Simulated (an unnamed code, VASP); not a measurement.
## TiS2 in two plane-wave programs

One calculation is typed for both programs; each brings its own data sets. How far apart do they land? The cell is taken from a series of runs on this material, whose earlier steps may have relaxed, scaled, displaced or heated it; both programs get it as it stands.

Program: the unnamed code. Level of theory: plane waves, with VASP 6.6.1 beside it; LDA. Results are calculated unless marked as measured.

## Step 1: Starting point

Symmetry: P-3m1, No. 164, trigonal system. The conventional cell has a = 3.315 Å, b = 3.315 Å, c = 5.446 Å, α = 90.00°, β = 90.00°, γ = 120.00°. Nearest to Ti lie 6 S at 2.38 Å. S has 3 Ti at 2.38 Å nearest. Farther neighbours and most contacts between anions are not listed.

## Step 2: unnamed code: relaxation of cell and atoms, LDA

The unnamed code runs on its default PAW (the set named soft_2) files.

The relaxed volume is the usual yardstick between codes: in a stiff, nearly cubic crystal its relative difference is about their pressure difference at one cell divided by the bulk modulus.

Input file input.yaml:

```yaml
crystal:
  lattice:
    - [3.3152268022, 0.0, 0.0]
    - [-1.6576134011, 2.87107063, 0.0]
    - [0.0, 0.0, 5.4464344345]
  atoms:
    - { symbol: Ti, position: [0.0, 0.0, 0.0] }
    - { symbol: S, position: [0.3333333333, 0.6666666667, 0.2608942007] }
    - { symbol: S, position: [0.6666666667, 0.3333333333, 0.7391057993] }
kpoints:
  mp_grid: { grid: [15, 15, 8] }
hamiltonian:
  xc: lda
scf:
  occupations: { method: gaussian, width: 0.1 }
output:
  forces: true
  stress: true
  eigenvalues: true
  write_density: true
  write_potential: true
  elf: true
  volumetric_format: npy
relax:
  adjacent_minimum: "off"
  f_tol: 0.005
  max_steps: 80
  cell: { stress_tol: 0.05 }
```

Started as:

```console
$ dft run input.yaml --threads 4 --pin off --max-ram 7168MiB --backend cpu --events-out ev --progress --plain --runs-dir out
```

Numbers of over 12 decimals in the logs are rounded to 6 here.

What it wrote:

```text
Engine: dft, aarch64-unknown-linux-gnu
Pseudopotentials: kind: paw
Pseudopotential: Ti, paw, valence charge 12, recommended cutoff 420 eV (normal), Ti.paw
Pseudopotential: S, paw, valence charge 6, recommended cutoff 420 eV (normal), S.paw
Functional definition: SPW92
  exchange = slater_x
  correlation = pw_c
Crystal: 3 atoms, lattice volume = 51.841 Å³
Basis set: ecut = 420 eV, 1039 PW (Γ)
Bands: 16, of which v1, the nominal top of the filled ones, is band 12 counted from 1 (11 counted from 0)
Symmetry: 12 space group operations
Space group: P-3m1 (ITA 164), of the structure as read, at distance tolerance 3.7e-5 Å
k-points: 192 of 1800
Non-local potential: Ti, projectors of the file, l = 0: 3, l = 1: 2, l = 2: 3, l = 3: 1
Non-local potential: S, projectors of the file, l = 0: 2, l = 1: 2, l = 2: 2
PAW form: soft (Blöchl's): semilocal exchange-correlation on the pseudo side does not see the compensation charge
PAW frozen core: Ti, regenerated for the run's functional, and the local potential with it (the file was generated under x = pbe(κ = 0.804, μ = 0.219515), c = pbe(β = 0.066725))
PAW frozen core: S, regenerated for the run's functional, and the local potential with it (the file was generated under x = pbe(κ = 0.804, μ = 0.219515), c = pbe(β = 0.066725))
PAW one-centre angular grid: Ti, 590 points (default); XC on 64 Gauss nodes
PAW one-centre angular grid: S, 110 points (default); XC on 64 Gauss nodes
Initial density: superposition of atomic densities (neutral atoms: chi_scale 0, normalization atom), corrected by the library's trained network
Initial wavefunctions: pseudopotential atomic-orbital guess
Functional: x = slater, c = lda
SCF iter   1: F=—  HF=-4193.500250 eV  |F-HF|=—  |Δ(HF+E_count)|=         —  Δρ=6.66e-3  dr2=2.76e-2  ethr=1.77e-3  ⟨swp⟩=5.0  Hψ=16302  notcnv=0
preconditioner: auto → Kerker (q_TF=auto, 2.400 Å⁻¹)  [metal: Δε(μ)=0.013 eV  Ē_g=7.277 eV  σ=0.100 eV  W_gap=0.07  n_scr=10 (ndim 8)  ℏωp=20.6 eV  f_vac=0.002  D(μ)=0.56/eV (n_scr^D=2)]
SCF iter   2: F=—  HF=-4193.497472 eV  |F-HF|=—  |Δ(HF+E_count)|=   2.78e-3  Δρ=4.20e-3  dr2=1.19e-2  ethr=1.15e-4  ⟨swp⟩=1.0  Hψ=4609  notcnv=0
SCF iter   3: F=—  HF=-4193.495825 eV  |F-HF|=—  |Δ(HF+E_count)|=   1.65e-3  Δρ=3.20e-4  dr2=8.31e-5  ethr=4.95e-5  ⟨swp⟩=1.8  Hψ=3427  notcnv=0
SCF iter   4: F=—  HF=-4193.495823 eV  |F-HF|=—  |Δ(HF+E_count)|=   1.98e-6  Δρ=1.30e-4  dr2=1.80e-5  ethr=3.46e-7  ⟨swp⟩=2.1  Hψ=4412  notcnv=0
SCF iter   5: F=—  HF=-4193.495822 eV  |F-HF|=—  |Δ(HF+E_count)|=   8.80e-7  Δρ=3.56e-5  dr2=2.46e-6  ethr=7.50e-8  ⟨swp⟩=2.0  Hψ=4202  notcnv=0
SCF iter   6: F=-4193.495822 eV  HF=-4193.495822 eV  |F-HF|=1.92e-8  |Δ(HF+E_count)|=   2.53e-7  Δρ=6.41e-6  dr2=4.22e-8  ethr=4.17e-10  ⟨swp⟩=6.5  Hψ=18960  notcnv=0
the search or the solves at the SCF's close seem to have found levels that the self-consistency loop had missed (the run counts 1). By its estimate they hold under 1e-12 electrons; where the run keeps them, the occupations were computed again with them
SCF 1 converged in 6 iterations: F = -4193.495822 eV  dr2 = 4.22e-8
  greatest PAW one-centre occupation: 0.999 electrons in one spin orbital (limit 2), on the Ti atom at site 0 (counted from 0), in its partial waves of l = 0
relax step   1: F+E_penalty+E_count = -4193.49582195 eV  Δ(F+E_penalty+E_count) = +0.000e0 eV  max|allowed force component| = 2.418e-3 eV/Å  Δτ_max = 0.0000 Å  P = +0.003 GPa  Ω = 51.841 Å³  (6 SCF iters, dr2 threshold 1.00e-7 eV, accepted)
Initial density: handed on by an earlier stage of this run
Initial wavefunctions: pseudopotential atomic-orbital guess (no wavefunctions were taken with the density)
iter 1 solved again at ethr=1.57e-7 eV; its pass at ethr=3.10e-3 eV (dr2=3.77e-5 eV) is discarded
SCF iter   1: F=—  HF=-4193.495823 eV  |F-HF|=—  |Δ(HF+E_count)|=         —  Δρ=6.36e-6  dr2=4.20e-8  ethr=1.57e-7  ⟨swp⟩=3.0  Hψ=23606  notcnv=0
preconditioner: auto → Kerker (q_TF=auto, 2.400 Å⁻¹)  [metal: Δε(μ)=0.013 eV  Ē_g=7.316 eV  σ=0.100 eV  W_gap=0.07  n_scr=10 (ndim 8)  ℏωp=20.6 eV  f_vac=0.000  D(μ)=0.51/eV (n_scr^D=2)]
SCF iter   2: F=—  HF=-4193.495822 eV  |F-HF|=—  |Δ(HF+E_count)|=   1.31e-6  Δρ=4.36e-6  dr2=2.23e-8  ethr=1.75e-10  ⟨swp⟩=2.0  Hψ=4560  notcnv=0
SCF iter   3: F=—  HF=-4193.495822 eV  |F-HF|=—  |Δ(HF+E_count)|=   2.51e-9  Δρ=1.14e-6  dr2=6.98e-10  ethr=9.31e-11  ⟨swp⟩=2.0  Hψ=4185  notcnv=0
SCF iter   4: F=—  HF=-4193.495822 eV  |F-HF|=—  |Δ(HF+E_count)|=  1.64e-11  Δρ=3.24e-7  dr2=6.48e-11  ethr=2.91e-12  ⟨swp⟩=1.7  Hψ=4056  notcnv=0
iter 5 did not close the SCF: its close was put off for the readings that it lacked (scf_convergence_deferred on its scf_iter line)
SCF iter   5: F=-4193.495822 eV  HF=-4193.495822 eV  |F-HF|=9.09e-13  |Δ(HF+E_count)|=  5.46e-12  Δρ=6.73e-8  dr2=3.03e-12  ethr=1.00e-12  ⟨swp⟩=1.0  Hψ=3072  notcnv=0
SCF iter   6: F=-4193.495822 eV  HF=-4193.495822 eV  |F-HF|=9.09e-13  |Δ(HF+E_count)|=  9.09e-13  Δρ=1.39e-8  dr2=1.18e-13  ethr=1.00e-12  ⟨swp⟩=4.0  Hψ=11563  notcnv=0
SCF 2 converged in 6 iterations: F = -4193.495822 eV  dr2 = 1.18e-13
relax step   2: F+E_penalty+E_count = -4193.49582196 eV  Δ(F+E_penalty+E_count) = -1.472e-8 eV  max|allowed force component| = 2.416e-3 eV/Å  Δτ_max = 0.0000 Å  P = +0.002 GPa  Ω = 51.841 Å³  stress off target by 1.53e-2 GPa  SCF on the basis re-selected at this cell (its energy is not comparable with the rows above)  (6 SCF iters)
basis re-selected at this cell: Δ(F+E_penalty+E_count) = -1.472e-8 eV, ΔP = -0.001 GPa vs the last step (what re-selecting the basis moved, of the pressure what is left beyond the Pulay correction that the steps carried, after the strain that the cell walked since its last selection, with what the two solves' SCF thresholds leave and, on support functions, any second-order correction that the steps lacked; it is no m [...]
SCF converged after 6 iterations
Free energy (F): -4193.495822 eV
Harris-Foulkes:  -4193.495822 eV  (|F-HF|=9.09e-13)
Internal energy: -4193.493294 eV  (E = F + TS)
E sigma→0 (E₀):  -4193.494558 eV
Entropy (-TS):   -0.002528 eV (-0.843 meV/atom)
Fermi energy:    8.962362 eV
--- Per-component energies (eV) ---
  E_band       = -184.163002
  E_kinetic    = 489.168861
  E_local      = -1443.966108  (includes V_loc(G=0)·N_el)
  E_nonlocal   = 69.049875
  E_hartree    = 591.215944
  E_xc         = -291.214190
  E_vxc        = -299.735827  (∫ρ·V_xc dr)
  E_paw        = -2135.657840  (= ΣΔE_a)
  E_vpaw       = -181.111810  (= ΣTr[D̂ρ^β])
  E_aug_tail   = 0.000114  (compensation charges beyond the density's cutoff)
  E_ewald      = -1472.722296
  E_core_change = 0.632345  (= ΣΔE_core)
  E_smearing   = -0.002528  (= −TS)
  E_closure    = -0.000000  (closes the sum)
  Σ components = -4193.495822   (vs F -4193.495822, Δ=0.00e0)
--- Forces (eV/Å), atoms counted from 1 ---
  atom   1  Ti    -0.00000000     0.00000000     0.00000000
  atom   2  S      0.00000000    -0.00000000     0.00241610
  atom   3  S      0.00000000     0.00000000    -0.00241610
  max |Σ_I F_I| component: 4.34e-19 eV/Å
--- Stress (GPa, compression-positive) ---
       -0.004748       0.000000       0.000000
       -0.000000      -0.004748      -0.000000
        0.000000      -0.000000       0.015255
  P = ⅓ Tr σ = 0.0019 GPa (0.019 kbar)
--- Band table (eV; the first three rows and the last of 192) ---
  k-point 0: bands = [... 8 lower, 6.1920, 9.2794, 9.2794, 9.2799, 9.5390, 9.5390, 9.8190, 12.6064]
  k-point 1: bands = [... 8 lower, 6.2023, 8.7022, 9.2316, 9.2316, 9.5357, 9.5357, 10.1636, 12.6808]
  k-point 2: bands = [... 8 lower, 6.2278, 7.7681, 9.1235, 9.1235, 9.5245, 9.5245, 10.4730, 12.8603]
  k-point 191: bands = [... 8 lower, 5.0549, 5.5464, 6.7492, 6.7492, 10.3575, 10.5129, 10.5129, 13.1122]
--- Relaxed structure (1 steps of the walk, 1 accepted, 1 SCFs on fresh bases) ---
  F+E_penalty+E_count = -4193.49582196 eV   max|allowed force component| = 2.416e-3 eV/Å   (the final SCF, on the basis selected at the relaxed cell)
  cell:  # Å, volume = 51.8405 Å³
    - [3.315227, 0.0, 0.0]
    - [-1.657613, 2.871071, 0.0]
    - [0.0, 0.0, 5.4464344345]
  atoms:
    - { symbol: Ti, position: [0.0, 0.0, 0.0] }
    - { symbol: S, position: [0.333333, 0.666667, 0.2608942007] }
    - { symbol: S, position: [0.666667, 0.333333, 0.7391057993] }
```

The job ended after 5.3 s (4 threads of Arm Neoverse V1, shared host; peak memory 0.46 GiB).

## Step 3: VASP: relaxation of cell and atoms, LDA

The same cell, functional (in two slightly different forms), mesh and smearing now go to VASP, with its own data sets.

Lines of VASP's logs that name or quote its potential files are left out.

Input file INCAR:

```
SYSTEM = TiS2
PREC = Accurate
ENCUT = 500
EDIFF = 1E-07
NELM = 120
ISMEAR = 0
SIGMA = 0.1
LREAL = .FALSE.
ALGO = Normal
GGA = CA
NBANDS = 18
LASPH = .TRUE.
LORBIT = 11
LWAVE = .FALSE.
LCHARG = .FALSE.
ISIF = 3
IBRION = 2
NSW = 80
EDIFFG = -0.005
GGA_COMPAT = .FALSE.
NELMIN = 4
KPAR = 2
```

Input file POSCAR:

```
TiS2
1.0
    3.3152270000      0.0000000000      0.0000000000
   -1.6576130000      2.8710710000      0.0000000000
    0.0000000000      0.0000000000      5.4464340000
Ti S
1 2
Direct
    0.0000000000      0.0000000000      0.0000000000
    0.3333331747      0.6666665506      0.2608941924
    0.6666665236      0.3333334494      0.7391058076
```

Input file KPOINTS:

```
Automatic mesh
0
Gamma
15 15 8
0 0 0
```

Potentials, in the order of the species: Ti_sv and S (LDA family, release 64).

Started as:

```console
$ mpirun -np 2 vasp_std
```

What it wrote:

```text
[banner, memory and clock lines left out]
running    2 mpi-ranks, on    1 nodes
 distrk:  each k-point on    1 cores,    2 groups
 distr:  one band on    1 cores,    1 groups

 POSCAR found type information on POSCAR TiS
 POSCAR found :  2 types and       3 ions
 LDA part: xc-table for (Slater(with rela. corr.)+CA(PZ))
 , standard interpolation
 POSCAR, INCAR and KPOINTS ok, starting setup
 FFT: planning ... GRIDC
 FFT: planning ... GRID_SOFT
 FFT: planning ... GRID
 WAVECAR not read
 entering main loop
       N       E                     dE             d eps       ncg     rms          rms(c)
DAV:   1     0.204163512824E+03    0.20416E+03   -0.11594E+04  6920   0.132E+03
DAV:   2    -0.478036571743E+01   -0.20894E+03   -0.20329E+03  7264   0.350E+02
DAV:   3    -0.246091801772E+02   -0.19829E+02   -0.19300E+02  9924   0.101E+02
DAV:   4    -0.253375412304E+02   -0.72836E+00   -0.72715E+00  9080   0.182E+01
DAV:   5    -0.253611115808E+02   -0.23570E-01   -0.23564E-01 10192   0.307E+00    0.152E+01
DAV:   6    -0.231486657633E+02    0.22124E+01   -0.29535E+01  8562   0.460E+01    0.106E+01
DAV:   7    -0.222873441541E+02    0.86132E+00   -0.15570E+01  8834   0.299E+01    0.613E+00
DAV:   8    -0.220728962615E+02    0.21445E+00   -0.25443E+00  8214   0.131E+01    0.229E+00
DAV:   9    -0.220303366790E+02    0.42560E-01   -0.31771E-01  8458   0.475E+00    0.580E-01
DAV:  10    -0.220302680868E+02    0.68592E-04   -0.15243E-02  7926   0.106E+00    0.303E-01
DAV:  11    -0.220312657876E+02   -0.99770E-03   -0.80986E-03 10056   0.647E-01    0.289E-01
DAV:  12    -0.220302824627E+02    0.98332E-03   -0.36613E-03  9502   0.430E-01    0.843E-02
DAV:  13    -0.220302660829E+02    0.16380E-04   -0.17045E-04  8394   0.108E-01    0.394E-02
DAV:  14    -0.220302575671E+02    0.85158E-05   -0.44079E-05  8854   0.413E-02    0.943E-03
DAV:  15    -0.220302574990E+02    0.68032E-07   -0.17800E-06  9850   0.901E-03    0.719E-03
DAV:  16    -0.220302573292E+02    0.16986E-06   -0.49586E-07  7900   0.366E-03    0.927E-04
DAV:  17    -0.220302573239E+02    0.52655E-08   -0.68165E-08  4180   0.154E-03
   1 F= -.22030257E+02 E0= -.22028983E+02  d E =-.220303E+02
[...]
2 F= -.22030267E+02 E0= -.22028984E+02  d E =-.982690E-05
[...]
3 F= -.22030273E+02 E0= -.22028994E+02  d E =-.159004E-04
 curvature:  -0.31 expect dE=-0.468E-05 dE for cont linesearch -0.128E-07
 trial: gam= 0.32996 g(F)=  0.175E-05 g(S)=  0.135E-04 ort =-0.146E-05 (trialstep = 0.924E+00)
 search vector abs. value=  0.198E-04
 bond charge predicted
       N       E                     dE             d eps       ncg     rms          rms(c)
DAV:   1    -0.220303343861E+02   -0.61181E-04   -0.16792E-03  8818   0.460E-01    0.653E-02
DAV:   2    -0.220303059574E+02    0.28429E-04   -0.46865E-04  7642   0.214E-01    0.332E-02
DAV:   3    -0.220302853549E+02    0.20603E-04   -0.20684E-04  8776   0.998E-02    0.173E-02
DAV:   4    -0.220302808942E+02    0.44607E-05   -0.33116E-05  9016   0.516E-02    0.706E-03
DAV:   5    -0.220302814811E+02   -0.58688E-06   -0.26620E-06  9048   0.109E-02    0.428E-03
DAV:   6    -0.220302818595E+02   -0.37837E-06   -0.86326E-07 10006   0.434E-03    0.230E-03
DAV:   7    -0.220302819572E+02   -0.97697E-07   -0.20181E-07  6160   0.322E-03
   4 F= -.22030282E+02 E0= -.22028996E+02  d E =-.873284E-05
 trial-energy change:   -0.000009  1 .order   -0.000010   -0.000014   -0.000005
 step:   1.5251(harm=  1.5251)  dis= 0.00076  next Energy=   -22.030285 (dE=-0.113E-04)
 reached required accuracy - stopping structural energy minimisation
```

Parts of OUTCAR (step 3):

```text
ion  position               nearest neighbor table
   1  0.000  0.000  0.000-   2 2.38   3 2.38   2 2.38   3 2.38   3 2.38   2 2.38
   2  0.333  0.667  0.261-   1 2.38   1 2.38   1 2.38
   3  0.667  0.333  0.739-   1 2.38   1 2.38   1 2.38

  LATTYP: Found a hexagonal cell.
 ALAT       =     3.3152270000
 C/A-ratio  =     1.6428540187

 Subroutine GETGRP returns: Found 12 space group operations
 (whereof 12 operations were pure point group operations)

The static configuration has the point symmetry D_3d.

 Found    192 irreducible k-points:

   k-points           NKPTS =    192   k-points in BZ     NKDIM =    192   number of bands    NBANDS=     18

   dimension x,y,z NGX =    24 NGY =   24 NGZ =   40
   dimension x,y,z NGXF=    48 NGYF=   48 NGZF=   80

   ENCUT  =  500.0 eV  36.75 Ry    6.06 a.u.   6.04  6.04  9.93*2*pi/ulx,y,z

   NELECT =      24.0000    total number of electrons

 k-points in reciprocal lattice and weights: Automatic mesh
   0.00000000  0.00000000  0.00000000       0.001
   0.06666667  0.00000000  0.00000000       0.003
   0.13333333  0.00000000  0.00000000       0.003
   0.20000000  0.00000000  0.00000000       0.003
   0.26666667  0.00000000  0.00000000       0.003
   0.33333333  0.00000000  0.00000000       0.003
   0.40000000 -0.00000000  0.00000000       0.003
   0.46666667  0.00000000  0.00000000       0.003
   0.06666667  0.06666667  0.00000000       0.003
[...]
0.33333333  0.26666667  0.50000000       0.007
   0.33333333  0.33333333  0.50000000       0.001

 average (electrostatic) potential at core
       1 -74.9066       2 -85.2539       3 -85.2539

 E-fermi :   6.4097

 k-point     1 :       0.0000    0.0000    0.0000
  band No.  band energies     occupation
    ...
      5      -7.7317      2.00000
      6      -5.6474      2.00000
      7       0.4878      2.00000
      8       3.6534      2.00000
      9       3.6534      2.00000
     10       6.7272      0.00001
     11       6.7353      0.00000
     12       6.7353      0.00000
     13       6.9901      0.00000
     14       6.9901      0.00000
    ...

 k-point     2 :       0.0667    0.0000    0.0000
  band No.  band energies     occupation
    ...
      7       0.5606      2.00000
      8       3.5406      2.00000
      9       3.6746      2.00000
     10       6.1308      1.99992
     11       6.3470      1.62455
     12       6.6985      0.00004
     13       7.1174      0.00000
     14       7.3471      0.00000
     15       7.4423      0.00000
     16       9.9429      0.00000
    ...

 k-point     3 :       0.1333    0.0000    0.0000
  band No.  band energies     occupation
    ...
      7       0.7742      2.00000
      8       3.2604      2.00000
      9       3.7307      2.00000
     10       5.1765      2.00000
     11       5.8785      2.00000
     12       6.5089      0.16026
     13       7.0521      0.00000
     14       7.7111      0.00000
     15       7.7232      0.00000
     16       9.8797      0.00000
    ...

  Total       -0.0064108     -0.0064108     -0.0124240     -0.0000000     -0.0000000     -0.0000000
  in kB       -0.1981419     -0.1981419     -0.3839964     -0.0000000     -0.0000000     -0.0000000
  external PRESSURE =      -0.2600934 kB  Pullay stress =       0.0000000 kB

  energy-cutoff  :      500.00
  volume of cell :       51.84
      direct lattice vectors                 reciprocal lattice vectors
     3.314568343 -0.000000000 -0.000000000     0.301698410  0.174185594 -0.000000000
    -1.657283672  2.870500586  0.000000000     0.000000000  0.348371293 -0.000000000
    -0.000000000  0.000000000  5.448299128     0.000000000 -0.000000000  0.183543520

 POSITION                                       TOTAL-FORCE (eV/Angst)
 -----------------------------------------------------------------------------------
      0.00000      0.00000      0.00000        -0.000000     -0.000000      0.000000
     -0.00000      1.91367      1.42243        -0.000000     -0.000000      0.002454
      1.65728      0.95683      4.02586         0.000000      0.000000     -0.002454
 -----------------------------------------------------------------------------------
    total drift:                                0.000484     -0.000000     -0.000000

  FREE ENERGIE OF THE ION-ELECTRON SYSTEM (eV)
  ---------------------------------------------------
  free  energy   TOTEN  =       -22.0302819572 eV

  energy  without entropy=      -22.0277102309  energy(sigma->0) =      -22.02899609

 reached required accuracy - stopping structural energy minimisation

 total charge
# of ion       s       p       d       tot
------------------------------------------
    1        2.199   6.216   1.910  10.324
    2        1.357   2.367   0.000   3.723
    3        1.357   2.367   0.000   3.723
--------------------------------------------------
tot          4.913  10.949   1.910  17.771

[... 3 further parts left out ...]
```

CONTCAR:

```
TiS2
   1.00000000000000
     3.3145683426219255   -0.0000000001147339   -0.0000000000000000
    -1.6572836715096635    2.8705005859171218    0.0000000000000000
    -0.0000000000000000    0.0000000000000000    5.4482991277015174
  Ti              S
     1     2
Direct
     0.0000000000000000    0.0000000000000000    0.0000000000000000
     0.3333331747000017    0.6666665505999987    0.2610787255265792
     0.6666665236000000    0.3333334494000013    0.7389212744734208
```

## Step 4: Comparison

Known differences besides the potentials themselves: the two LDA forms differ slightly; the cutoff is 420 eV in the unnamed code and 500 eV in VASP; VASP's log shows a relativistic correction to its local exchange, the unnamed code's none; the unnamed code adds a Pulay correction to the stress that steers its cell, VASP none. Total energies have different zeros and are not compared.

The two programs side by side:

```csv
quantity,unnamed code,VASP,difference
volume (Å³),51.84,51.84,+0.01 %
"edge a after relaxation, in the typed setting (Å)",3.315,3.315,+0.02 %
"edge c after relaxation, in the typed setting (Å)",5.446,5.448,-0.03 %
```

[end of part 1 of 2]

[Lines on the potential files, build, host, timing and source positions are cut from VASP's logs without a mark.]

[Logs are printed without paths, hosts, clocks, repeated set-up lines and the standing remarks that a program may print on its own settings, such as how far it seeks lower states.]

[Hosts, paths, dates, database ids (printed as entryN), source tags and the programs' standing remarks are cut or masked in the printed files.]

[VASP runs that did not converge can be left out without a line of their own.]
